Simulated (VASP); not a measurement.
# In2Au (I4/mmm) in VASP: single point with r2SCAN

Aim: the single point of In2Au with r2SCAN.

All numbers are computed with VASP 6.6.1; they aren't measurements. Logs are shortened: lines on timing, memory, paths and dates and some standing lists are left out, and cuts for length are marked.

**1. The cell of the first run**

It takes space group I4/mmm (No. 139, tetragonal). Conventional cell: a = 4.738 Å, b = 4.738 Å, c = 6.491 Å, α = 90.00°, β = 90.00°, γ = 90.00°. Within 3.8 Å of In (site symmetry -4m2) lie 4 Au at 2.87 Å and 6 In at 3.25 to 3.35 Å. Au (site symmetry 4/mmm) has 8 In at 2.87 Å within 3.8 Å.

**2. Single point, r2SCAN (biaxial strain in the a-b plane: +2.0 %)**

POSCAR reads:

```
In2Au
1.0
    3.3504553653      3.3504553653      0.0000000000
   -3.3504553653      3.3504553653      0.0000000000
    0.0000000000      0.0000000000      6.4906860801
In Au
4 2
Direct
    0.0000000000      0.5000000000      0.7500000000
    0.5000000000      0.0000000000      0.7500000000
    0.5000000000      0.0000000000      0.2500000000
    0.0000000000      0.5000000000      0.2500000000
    0.0000000000      0.0000000000      0.0000000000
    0.5000000000      0.5000000000      0.5000000000
```

INCAR.step1 reads:

```
SYSTEM = In2Au
PREC = Accurate
ENCUT = 520
ISMEAR = 0
SIGMA = 0.1
LREAL = .False.
LASPH = .True.
NELM = 80
NBANDS = 46
GGA = PE
ALGO = Normal
EDIFF = 1E-4
LWAVE = .True.
LCHARG = .False.
```

INCAR.step2 reads:

```
SYSTEM = In2Au
PREC = Accurate
ENCUT = 520
EDIFF = 1E-7
ISMEAR = 0
SIGMA = 0.1
LREAL = .False.
LASPH = .True.
NELM = 80
ALGO = Normal
ISIF = 2
LWAVE = .False.
LCHARG = .False.
METAGGA = R2SCAN
LMIXTAU = .True.
NBANDS = 46
ISTART = 1
```

KPOINTS reads:

```
Automatic mesh
0
Gamma
  8 8 6
  0 0 0
```

Potentials or basis: VASP PAW PBE potentials, release 64 (In_d, Au).

Command:

```sh
$ cat potpaw_PBE.64/In_d/POTCAR potpaw_PBE.64/Au/POTCAR > POTCAR
$ cp INCAR.step1 INCAR
$ mpirun -np 1 vasp_std > vasp.out
$ cp INCAR.step2 INCAR
$ mpirun -np 1 vasp_std > vasp.out
```

OUTCAR:

```text
SYSTEM = In2Au
   PREC = Accurate
   ENCUT = 520
   EDIFF = 1E-7
   ISMEAR = 0
   LREAL = .False.
   LASPH = .True.
   NELM = 80
   ISIF = 2
   METAGGA = R2SCAN
   ISTART = 1

 ion  position               nearest neighbor table
   1  0.000  0.500  0.750-   5 2.87   6 2.87   5 2.87   6 2.87   4 3.25   4 3.25   2 3.35   2 3.35
                             2 3.35   2 3.35
   2  0.500  0.000  0.750-   5 2.87   6 2.87   6 2.87   5 2.87   3 3.25   3 3.25   1 3.35   1 3.35
                             1 3.35   1 3.35
   3  0.500  0.000  0.250-   5 2.87   6 2.87   6 2.87   5 2.87   2 3.25   2 3.25   4 3.35   4 3.35
                             4 3.35   4 3.35
   4  0.000  0.500  0.250-   5 2.87   6 2.87   5 2.87   6 2.87   1 3.25   1 3.25   3 3.35   3 3.35
                             3 3.35   3 3.35
   5  0.000  0.000  0.000-   1 2.87   2 2.87   3 2.87   4 2.87   1 2.87   4 2.87   2 2.87   3 2.87

   6  0.500  0.500  0.500-   1 2.87   2 2.87   3 2.87   4 2.87   2 2.87   3 2.87   1 2.87   4 2.87

  LATTYP: Found a simple tetragonal cell.
 ALAT       =     4.7382594177
 C/A-ratio  =     1.3698460780

  Lattice vectors:

 A1 = (   3.3504553653,   3.3504553653,   0.0000000000)
 A2 = (  -3.3504553653,   3.3504553653,   0.0000000000)
 A3 = (   0.0000000000,   0.0000000000,   6.4906860801)

Analysis of symmetry for initial positions (statically):
=====================================================================
 Subroutine PRICEL returns following result:

  LATTYP: Found a body centered tetragonal cell.
 ALAT       =     4.7382594177
 C/A-ratio  =     1.3698460780

  Lattice vectors:

 A1 = (   0.0000000000,  -3.3504553653,  -3.2453430400)
 A2 = (   0.0000000000,   3.3504553653,  -3.2453430401)
 A3 = (   3.3504553653,   0.0000000000,   3.2453430401)

   2 primitive cells build up your supercell.

 Routine SETGRP: Setting up the symmetry group for a
 simple tetragonal supercell.

 Subroutine GETGRP returns: Found 16 space group operations
 (whereof 16 operations were pure point group operations)
 out of a pool of 16 trial point group operations.

The static configuration has the point symmetry D_4h.

Analysis of symmetry for dynamics (positions and initial velocities):
=====================================================================
 Subroutine PRICEL returns following result:

  LATTYP: Found a body centered tetragonal cell.
 ALAT       =     4.7382594177
 C/A-ratio  =     1.3698460780

  Lattice vectors:

 A1 = (   0.0000000000,  -3.3504553653,  -3.2453430400)
 A2 = (   0.0000000000,   3.3504553653,  -3.2453430401)
 A3 = (   3.3504553653,   0.0000000000,   3.2453430401)

   2 primitive cells build up your supercell.

 Routine SETGRP: Setting up the symmetry group for a
 simple tetragonal supercell.

 Subroutine GETGRP returns: Found 16 space group operations
 (whereof 16 operations were pure point group operations)
 out of a pool of 16 trial point group operations.

The dynamic configuration has the point symmetry D_4h.

 Subroutine INISYM returns: Found 16 space group operations
 (whereof 16 operations are pure point group operations),
 and found     2 'primitive' translations

----------------------------------------------------------------------------------------

                                     Primitive cell

  volume of cell :      72.8615

  direct lattice vectors                    reciprocal lattice vectors
     0.000000000 -3.350455365 -3.245343040     0.149233446 -0.149233446 -0.154066918
     0.000000000  3.350455365 -3.245343040     0.149233446  0.149233446 -0.154066918
     3.350455365  0.000000000  3.245343040     0.298466892  0.000000000  0.000000000

  length of vectors
     4.664525978  4.664525978  4.664525978     0.261300322  0.261300322  0.298466892

  position of ions in fractional coordinates (direct lattice)
     0.750000000  0.250000000  0.500000000
     0.250000000  0.750000000  0.500000000
     0.000000000  0.000000000  0.000000000

  ion indices of the primitive-cell ions
   primitive index   ion index
                 1           1
                 2           4
                 3           5

----------------------------------------------------------------------------------------

 KPOINTS: Automatic mesh

Automatic generation of k-mesh.
 Grid dimensions read from file:
 generate k-points for:    8    8    6

 Generating k-lattice:

  Cartesian coordinates                     Fractional coordinates (reciprocal lattice)
     0.018654181  0.018654181  0.000000000     0.125000000  0.000000000  0.000000000
    -0.018654181  0.018654181  0.000000000     0.000000000  0.125000000  0.000000000
     0.000000000  0.000000000  0.025677820     0.000000000  0.000000000  0.166666667

  Length of vectors
     0.026380995  0.026380995  0.025677820

  Shift w.r.t. Gamma in fractional coordinates (k-lattice)
     0.000000000  0.000000000  0.000000000

 Subroutine IBZKPT returns following result:
 ===========================================

 Found     60 irreducible k-points:

 Following reciprocal coordinates:
            Coordinates               Weight
  0.000000  0.000000  0.000000      1.000000
  0.125000  0.000000  0.000000      4.000000
  0.250000  0.000000  0.000000      4.000000
  0.375000  0.000000  0.000000      4.000000
  0.500000  0.000000  0.000000      2.000000
  0.125000  0.125000  0.000000      4.000000
[... 16 lines left out ...]
  0.375000  0.125000  0.166667     16.000000
  0.500000  0.125000  0.166667      8.000000
 [... further k-points ...]
   k-points           NKPTS =     60   k-points in BZ     NKDIM =     60   number of bands    NBANDS=     46
   number of dos      NEDOS =    301   number of ions     NIONS =      6
   total plane-waves  NPLWV =  62208
   dimension x,y,z NGX =    36 NGY =   36 NGZ =   48
   dimension x,y,z NGXF=    72 NGYF=   72 NGZF=   96
   ions per type =               4   2
   NGX,Y,Z   is equivalent  to a cutoff of  12.63, 12.63, 12.29 a.u.
   NGXF,Y,Z  is equivalent  to a cutoff of  25.26, 25.26, 24.59 a.u.
 SYSTEM =  In2Au
   PREC   = accura    normal or accurate (medium, high low for compatibility)
   ISTART =      1    job   : 0-new  1-cont  2-samecut
   ICHARG =      0    charge: 1-file 2-atom 10-const
   ISPIN  =      1    spin polarized calculation?
   LNONCOLLINEAR =      F non collinear calculations
   LSORBIT =      F    spin-orbit coupling
   LASPH  =      T    aspherical Exc in radial PAW
   ENCUT  =  520.0 eV  38.22 Ry    6.18 a.u.   8.81  8.81 12.07*2*pi/ulx,y,z
   NELM   =     80;   NELMIN=  2; NELMDL=  0     # of ELM steps
   EDIFF  = 0.1E-06   stopping-criterion for ELM
   LREAL  =      F    real-space projection
   EDIFFG = 0.1E-05   stopping-criterion for IOM
   NSW    =      0    number of steps for IOM
   IBRION =     -1    ionic relax: 0-MD 1-quasi-New 2-CG
   NFREE  =      0    steps in history (QN), initial steepest desc. (CG)
   ISIF   =      2    stress and relaxation
   ISYM   =      2    0-nonsym 1-usesym 2-fastsym
   POTIM  = 0.5000    time-step for ionic-motion
   TEBEG  =    0.0;   TEEND  =   0.0 temperature during run
   PSTRESS=    0.0 pullay stress
   NELECT =      74.0000    total number of electrons
   NUPDOWN=      -1.0000    fix difference up-down
   EMIN   =  10.00;   EMAX   =-10.00  energy-range for DOS
   EFERMI =   0.00;   METHOD = LEGACY
   ISMEAR =     0;   SIGMA  =   0.10  broadening in eV -4-tet -1-fermi 0-gaus
   EFERMI_NEDOS =   21; number of points for ismear=-14 and -15
   IALGO  =     38    algorithm
   IMIX   =      4    mixing-type and parameters
     AMIX     =   0.40;   BMIX     =  1.00
     AMIX_MAG =   1.60;   BMIX_MAG =  1.00
  volume/ion in A,a.u.               =      24.29       163.90
  Fermi-wavevector in a.u.,A,eV,Ry     =   1.306099  2.468169 23.210093  1.705894
  Thomas-Fermi vector in A             =   2.436923
   LORBIT       =      0    0 simple, 1 ext, 2 COOP (PROOUT), +10 PAW based schemes
   METAGGA = R2SCAN    functional components
   LHFCALC =     F    Hartree Fock is set to
   AEXX    =    0.0000 exact exchange contribution
   IVDW    =     0    specifies the selected vdW correction
   LEPSILON=     F    determine dielectric tensor
   LRPA    =     F    only Hartree local field effects (RPA)
 non-spin polarized calculation
 Gauss-broadening in eV      SIGMA  =   0.10
  energy-cutoff  :      520.00
  volume of cell :      145.72
 maximum number of plane-waves:      3976
 NGX is ok and might be reduce to    36
   NGX = 17   NGY = 17   NGZ = 25

 number of electron      74.0000013 magnetization

 Free energy of the ion-electron system (eV)
  ---------------------------------------------------
  ext. energy  EPLUGINS =         0.00000000
  ---------------------------------------------------
  free energy    TOTEN  =      -193.36190011 eV

  energy without entropy =     -193.35764118  energy(sigma->0) =     -193.35977065

 E-fermi :   7.3538     XC(G=0): -11.2813

 val. band max:        7.3175841186   @ k =   0.2500   0.2500   0.0000
 cond. band min:       7.3837822303   @ k =   0.3750   0.0000   0.3333
 fundamental gap:      0.0661981117
 Fermi energy:         7.3537541655

 k-point     1 :       0.0000    0.0000    0.0000
  band No.  band energies     occupation
      1      -8.0921      2.00000
      2      -8.0471      2.00000
      3      -7.9968      2.00000
      4      -7.9931      2.00000
      5      -7.9388      2.00000
      6      -7.9388      2.00000
[... 38 lines left out ...]
     45      11.5188      0.00000
     46      13.0389      0.00000

 k-point     2 :       0.1250    0.0000    0.0000
  band No.  band energies     occupation
      1      -8.0845      2.00000
      2      -8.0290      2.00000
      3      -7.9811      2.00000
      4      -7.9794      2.00000
      5      -7.9426      2.00000
      6      -7.9404      2.00000
[... 38 lines left out ...]
     45      12.5222      0.00000
     46      12.9714      0.00000

 k-point     3 :       0.2500    0.0000    0.0000
  band No.  band energies     occupation
      1      -8.0638      2.00000
      2      -7.9769      2.00000
      3      -7.9567      2.00000
      4      -7.9417      2.00000
      5      -7.9409      2.00000
      6      -7.9356      2.00000
[... 1018 lines left out ...]
     45      13.1777      0.00000
     46      13.4980      0.00000

 k-point    24 :       0.5000    0.1250    0.1667
  band No.  band energies     occupation
      1      -7.9847      2.00000
      2      -7.9847      2.00000
      3      -7.9288      2.00000
      4      -7.9288      2.00000
      5      -7.8468      2.00000
      6      -7.8468      2.00000
[... 38 lines left out ...]
     45      13.1607      0.00000
     46      13.1607      0.00000

 [... further k-points ...]
[... 5 lines left out ...]
  --------------------------------------------------------------------------------------
  -------------------------------------------------------------------------------------
  Total       -2.0317291     -2.0317291     -0.5796367      0.0000000      0.0000000      0.0000000
  in kB      -22.3381961    -22.3381961     -6.3729163      0.0000000      0.0000000      0.0000000
  external PRESSURE =     -17.0164362 kB  Pullay stress =       0.0000000 kB

 VOLUME and BASIS-vectors are now :
 -----------------------------------------------------------------------------
  energy-cutoff  :      520.00
  volume of cell :      145.72
      direct lattice vectors                 reciprocal lattice vectors
     3.350455365  3.350455365  0.000000000     0.149233446  0.149233446  0.000000000
    -3.350455365  3.350455365  0.000000000    -0.149233446  0.149233446  0.000000000
     0.000000000  0.000000000  6.490686080     0.000000000  0.000000000  0.154066918

 POSITION                                       TOTAL-FORCE (eV/Angst)
 -----------------------------------------------------------------------------------
     -1.67523      1.67523      4.86801        -0.000000      0.000000     -0.000000
      1.67523      1.67523      4.86801         0.000000     -0.000000      0.000000
      1.67523      1.67523      1.62267         0.000000     -0.000000     -0.000000
     -1.67523      1.67523      1.62267        -0.000000      0.000000     -0.000000
      0.00000      0.00000      0.00000        -0.000000      0.000000      0.000000
      0.00000      3.35046      3.24534         0.000000     -0.000000      0.000000
 -----------------------------------------------------------------------------------
    total drift:                                0.000000      0.000000      0.000000

  FREE ENERGIE OF THE ION-ELECTRON SYSTEM (eV)
  ---------------------------------------------------
  free  energy   TOTEN  =      -193.3619001102 eV

  energy  without entropy=     -193.3576411813  energy(sigma->0) =     -193.35977065
```

Run time: 13 min. Hardware: 1 thread of AMD EPYC 9R45 (Zen 5), shared host; peak memory 0.44 GiB.

What came out:

- Free energy: -193.3619 eV
- Pressure: -1.7 GPa
- Band gap on the k mesh: zero (bands 37 and 38 overlap by 3.00 eV)

Stress tensor (GPa, compression positive):
```
-2.23  0.00  0.00
 0.00 -2.23  0.00
 0.00  0.00 -0.64
```

Levels at points of the mesh, in eV from the Fermi level:
```csv
k point,band 35,band 36,band 37,band 38,band 39,band 40
"(0.00, 0.00, 0.00)",-1.93,-0.58,0.30,2.34,2.82,3.21
"(0.50, 0.00, 0.00)",-2.73,-2.73,0.51,0.51,1.90,1.90
"(0.50, 0.50, 0.00)",-1.89,-1.89,-1.67,-1.67,-0.28,-0.28
"(0.00, 0.00, 0.50)",-0.37,-0.37,-0.23,-0.23,-0.23,-0.23
"(0.50, 0.00, 0.50)",0.75,0.75,0.96,0.96,1.60,1.60
"(0.50, 0.50, 0.50)",-4.00,-4.00,-2.04,-2.04,3.88,3.88
```

Caveat: the cell differs from its parent crystal (biaxial strain in the a-b plane: +2.0 %); the PAW data sets were made with another functional, which shifts forces and pressure a little; spin-orbit coupling is left out, which moves the levels of the heavy elements.

The gap in the log of VASP goes by the Fermi energy; the results here count the filled bands.